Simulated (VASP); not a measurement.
# CuF2 (P4/mmm) in VASP: notebook

Runs on CuF2. Level: PBEsol. Tasks: single point.

Everything below comes from runs of VASP 6.6.1. Logs are shortened: lines on timing, memory, paths and dates and some standing lists are left out, and cuts for length are marked.

### Step 1. The cell of the first run

It takes space group P4/mmm (No. 123, tetragonal). The conventional cell has a = 3.683 Å, b = 3.683 Å, c = 3.546 Å, α = 90.00°, β = 90.00°, γ = 90.00°. Within 2.4 Å of Cu (site symmetry 4/mmm) lie 4 F at 1.84 Å. Within 2.4 Å of F (site symmetry mmm) lie 2 Cu at 1.84 Å.

### Step 2. Single point, PBEsol

Input file INCAR:

```
SYSTEM = CuF2
  ALGO = Normal
  EDIFF = 1E-6
  ENCUT = 600
  GGA = PS
  GGA_COMPAT = .FALSE.
  ISIF = 2
  ISMEAR = -1
  LASPH = .TRUE.
  LCHARG = .FALSE.
  LREAL = .FALSE.
  LWAVE = .FALSE.
  NBANDS = 20
  NELM = 120
  PREC = Accurate
  SIGMA = 0.1
```

Input file KPOINTS:

```
k-points
0
G
  6 6 7
  0 0 0
```

Input file POSCAR:

```
CuF2
1.0
    3.6834792541      0.0000000000      0.0000000000
    0.0000000000      3.6834792541      0.0000000000
    0.0000000000      0.0000000000      3.5461475082
Cu F
1 2
Direct
    0.0000000000      0.0000000000      0.0000000000
    0.5000000000      0.0000000000      0.0000000000
    0.0000000000      0.5000000000      0.0000000000
```

Potentials or basis: VASP PAW PBE potentials, release 64 (Cu, F).

Command:

```sh
> cat potpaw_PBE.64/Cu/POTCAR potpaw_PBE.64/F/POTCAR > POTCAR
> mpirun -np 1 vasp_std > vasp.out
```

OUTCAR:

```text
SYSTEM = CuF2
   EDIFF = 1E-6
   ENCUT = 600
   GGA = PS
   ISIF = 2
   ISMEAR = -1
   LASPH = .TRUE.
   LREAL = .FALSE.
   NELM = 120
   PREC = Accurate

 ion  position               nearest neighbor table
   1  0.000  0.000  0.000-   2 1.84   3 1.84   3 1.84   2 1.84
   2  0.500  0.000  0.000-   1 1.84   1 1.84
   3  0.000  0.500  0.000-   1 1.84   1 1.84

  LATTYP: Found a simple tetragonal cell.
 ALAT       =     3.6834792541
 C/A-ratio  =     0.9627168401

  Lattice vectors:

 A1 = (   3.6834792541,   0.0000000000,   0.0000000000)
 A2 = (   0.0000000000,   3.6834792541,   0.0000000000)
 A3 = (   0.0000000000,   0.0000000000,   3.5461475082)

Analysis of symmetry for initial positions (statically):
=====================================================================
 Subroutine PRICEL returns:
 Original cell was already a primitive cell.

 Routine SETGRP: Setting up the symmetry group for a
 simple tetragonal supercell.

 Subroutine GETGRP returns: Found 16 space group operations
 (whereof 16 operations were pure point group operations)
 out of a pool of 16 trial point group operations.

The static configuration has the point symmetry D_4h.

Analysis of symmetry for dynamics (positions and initial velocities):
=====================================================================
 Subroutine PRICEL returns:
 Original cell was already a primitive cell.

 Routine SETGRP: Setting up the symmetry group for a
 simple tetragonal supercell.

 Subroutine GETGRP returns: Found 16 space group operations
 (whereof 16 operations were pure point group operations)
 out of a pool of 16 trial point group operations.

The dynamic configuration has the point symmetry D_4h.

 Subroutine INISYM returns: Found 16 space group operations
 (whereof 16 operations are pure point group operations),
 and found     1 'primitive' translations

----------------------------------------------------------------------------------------

                                     Primitive cell

  volume of cell :      48.1142

  direct lattice vectors                    reciprocal lattice vectors
     3.683479254  0.000000000  0.000000000     0.271482457  0.000000000  0.000000000
     0.000000000  3.683479254  0.000000000     0.000000000  0.271482457  0.000000000
     0.000000000  0.000000000  3.546147508     0.000000000  0.000000000  0.281996166

[... 75 lines left out ...]
 SYSTEM =  CuF2
   PREC   = accura    normal or accurate (medium, high low for compatibility)
   ISTART =      0    job   : 0-new  1-cont  2-samecut
   ICHARG =      2    charge: 1-file 2-atom 10-const
   ISPIN  =      1    spin polarized calculation?
   LNONCOLLINEAR =      F non collinear calculations
   LSORBIT =      F    spin-orbit coupling
   LASPH  =      T    aspherical Exc in radial PAW
   ENCUT  =  600.0 eV  44.10 Ry    6.64 a.u.   7.36  7.36  7.08*2*pi/ulx,y,z
   NELM   =    120;   NELMIN=  2; NELMDL= -5     # of ELM steps
   EDIFF  = 0.1E-05   stopping-criterion for ELM
   LREAL  =      F    real-space projection
   EDIFFG = 0.1E-04   stopping-criterion for IOM
   NSW    =      0    number of steps for IOM
   IBRION =     -1    ionic relax: 0-MD 1-quasi-New 2-CG
   NFREE  =      0    steps in history (QN), initial steepest desc. (CG)
   ISIF   =      2    stress and relaxation
   ISYM   =      2    0-nonsym 1-usesym 2-fastsym
   POTIM  = 0.5000    time-step for ionic-motion
   TEBEG  =    0.0;   TEEND  =   0.0 temperature during run
   PSTRESS=    0.0 pullay stress
   NELECT =      25.0000    total number of electrons
   NUPDOWN=      -1.0000    fix difference up-down
   EMIN   =  10.00;   EMAX   =-10.00  energy-range for DOS
   EFERMI =   0.00;   METHOD = LEGACY
   ISMEAR =    -1;   SIGMA  =   0.10  broadening in eV -4-tet -1-fermi 0-gaus
   EFERMI_NEDOS =   21; number of points for ismear=-14 and -15
   IALGO  =     38    algorithm
   IMIX   =      4    mixing-type and parameters
     AMIX     =   0.40;   BMIX     =  1.00
     AMIX_MAG =   1.60;   BMIX_MAG =  1.00
  volume/ion in A,a.u.               =      16.04       108.23
  Fermi-wavevector in a.u.,A,eV,Ry     =   1.316125  2.487115 23.567802  1.732185
  Thomas-Fermi vector in A             =   2.446259
   LORBIT       =      0    0 simple, 1 ext, 2 COOP (PROOUT), +10 PAW based schemes
   GGA     = PS    functional components
   LHFCALC =     F    Hartree Fock is set to
   AEXX    =    0.0000 exact exchange contribution
   IVDW    =     0    specifies the selected vdW correction
   LEPSILON=     F    determine dielectric tensor
   LRPA    =     F    only Hartree local field effects (RPA)
 non-spin polarized calculation
  energy-cutoff  :      600.00
  volume of cell :       48.11
 maximum number of plane-waves:      1626
 NGX is ok and might be reduce to    30
   NGX = 15   NGY = 15   NGZ = 15

 number of electron      25.0000007 magnetization

 Free energy of the ion-electron system (eV)
  ---------------------------------------------------
  ext. energy  EPLUGINS =         0.00000000
  ---------------------------------------------------
  free energy    TOTEN  =       -12.24822874 eV

  energy without entropy =      -12.20932400  energy(sigma->0) =      -12.22877637

 E-fermi :  -1.0433     XC(G=0):  -8.4016

 val. band max:       -1.1962741198   @ k =   0.5000   0.0000   0.4286
 cond. band min:      -1.0296608412   @ k =   0.3333   0.1667   0.0000
 fundamental gap:      0.1666132786
 Fermi energy:        -1.0432529439

 k-point     1 :       0.0000    0.0000    0.0000
  band No.  band energies     occupation
      1     -23.8138      2.00000
      2     -23.0257      2.00000
      3      -6.4660      2.00000
      4      -6.4660      2.00000
      5      -4.6437      2.00000
      6      -3.7275      2.00000
[... 541 lines left out ...]
     19      15.9996      0.00000
     20      16.4081      0.00000

 [... further k-points ...]
[... 5 lines left out ...]
  --------------------------------------------------------------------------------------
  -------------------------------------------------------------------------------------
  Total        0.5378748      0.5378748     -0.1184607      0.0000000      0.0000000      0.0000000
  in kB       17.9109464     17.9109464     -3.9446795      0.0000000      0.0000000      0.0000000
  external PRESSURE =      10.6257377 kB  Pullay stress =       0.0000000 kB

 VOLUME and BASIS-vectors are now :
 -----------------------------------------------------------------------------
  energy-cutoff  :      600.00
  volume of cell :       48.11
      direct lattice vectors                 reciprocal lattice vectors
     3.683479254  0.000000000  0.000000000     0.271482457  0.000000000  0.000000000
     0.000000000  3.683479254  0.000000000     0.000000000  0.271482457  0.000000000
     0.000000000  0.000000000  3.546147508     0.000000000  0.000000000  0.281996166

 POSITION                                       TOTAL-FORCE (eV/Angst)
 -----------------------------------------------------------------------------------
      0.00000      0.00000      0.00000         0.000000      0.000000      0.000000
      1.84174      0.00000      0.00000         0.000000      0.000000      0.000000
      0.00000      1.84174      0.00000         0.000000      0.000000      0.000000
 -----------------------------------------------------------------------------------
    total drift:                                0.000000      0.000000      0.000000

  FREE ENERGIE OF THE ION-ELECTRON SYSTEM (eV)
  ---------------------------------------------------
  free  energy   TOTEN  =       -12.2482287372 eV

  energy  without entropy=      -12.2093240045  energy(sigma->0) =      -12.22877637
```

OSZICAR:

```text
N       E                     dE             d eps       ncg     rms          rms(c)
DAV:   1     0.253292732858E+03    0.25329E+03   -0.13684E+04  1640   0.171E+03
DAV:   2     0.114641141808E+02   -0.24183E+03   -0.22388E+03  1696   0.399E+02
DAV:   3    -0.148890016174E+02   -0.26353E+02   -0.25884E+02  1892   0.136E+02
DAV:   4    -0.155587706570E+02   -0.66977E+00   -0.66876E+00  1828   0.218E+01
DAV:   5    -0.155739532792E+02   -0.15183E-01   -0.15180E-01  1956   0.337E+00    0.116E+01
DAV:   6    -0.130798876944E+02    0.24941E+01   -0.26458E+01  2068   0.972E+01    0.676E+00
DAV:   7    -0.123036993510E+02    0.77619E+00   -0.35535E+00  1864   0.838E+01    0.219E+00
DAV:   8    -0.122610677694E+02    0.42632E-01   -0.45670E-01  2356   0.744E+00    0.827E-01
DAV:   9    -0.122473832317E+02    0.13685E-01   -0.32571E-02  2408   0.521E+00    0.192E-01
DAV:  10    -0.122478363588E+02   -0.45313E-03   -0.69875E-03  2400   0.134E+00    0.902E-02
DAV:  11    -0.122483013401E+02   -0.46498E-03   -0.13868E-03  2004   0.382E-01    0.734E-02
DAV:  12    -0.122482334186E+02    0.67922E-04   -0.27059E-04  2160   0.185E-01    0.200E-02
DAV:  13    -0.122482327361E+02    0.68250E-06   -0.68202E-05  2400   0.197E-01    0.186E-02
DAV:  14    -0.122482286897E+02    0.40463E-05   -0.14550E-05  2088   0.565E-02    0.277E-03
DAV:  15    -0.122482287372E+02   -0.47422E-07   -0.11015E-06  1408   0.997E-03
   1 F= -.12248229E+02 E0= -.12228776E+02  d E =-.389047E-01
```

stdout:

```text
POSCAR found type information on POSCAR CuF
 POSCAR found :  2 types and       3 ions
 scaLAPACK will be used
 -----------------------------------------------------------------------------
|                                                                             |
|                                                                             |
|     You enforced a specific xc type in the INCAR file but a different       |
|     I HOPE YOU KNOW WHAT YOU ARE DOING!                                     |
|                                                                             |
 -----------------------------------------------------------------------------

 LDA part: xc-table for (Slater+PW92), standard interpolation
 POSCAR, INCAR and KPOINTS ok, starting setup
 FFT: planning ... GRIDC
 FFT: planning ... GRID_SOFT
 FFT: planning ... GRID
 WAVECAR not read
 entering main loop
```

It took 67 s on 1 thread of Intel Xeon 8481C, shared host; peak memory 0.18 GiB.

What came out:

- Free energy: -12.2482 eV
- Pressure: 1.1 GPa
- Band gap on the k mesh: zero (an odd number of electrons rules out a gap without spin polarisation)

Levels at points of the mesh, in eV from the Fermi level:
| k point | band 9 | band 10 | band 11 | band 12 | band 13 | band 14 | band 15 | band 16 |
| --- | --- | --- | --- | --- | --- | --- | --- | --- |
| (0.00, 0.00, 0.00) | -2.19 | -1.90 | -1.77 | -1.77 | -1.64 | 3.17 | 10.88 | 13.37 |
| (0.50, 0.00, 0.00) | -1.82 | -1.76 | -0.89 | -0.65 | -0.45 | 6.06 | 7.96 | 12.66 |
| (0.50, 0.50, 0.00) | -1.64 | -0.74 | -0.64 | -0.64 | 1.72 | 7.98 | 9.48 | 9.48 |

Caveat: the PAW data sets were made with another functional, which shifts forces and pressure a little; an odd number of electrons without spin polarisation forces a metal; a magnetic or distorted state may lie lower. With open d or f shells a metallic result of PBEsol can be an artefact of self-interaction; +U or a hybrid may open a gap.

[end of part 1 of 2]

The gap in the log of VASP goes by the Fermi energy; the results here count the filled bands.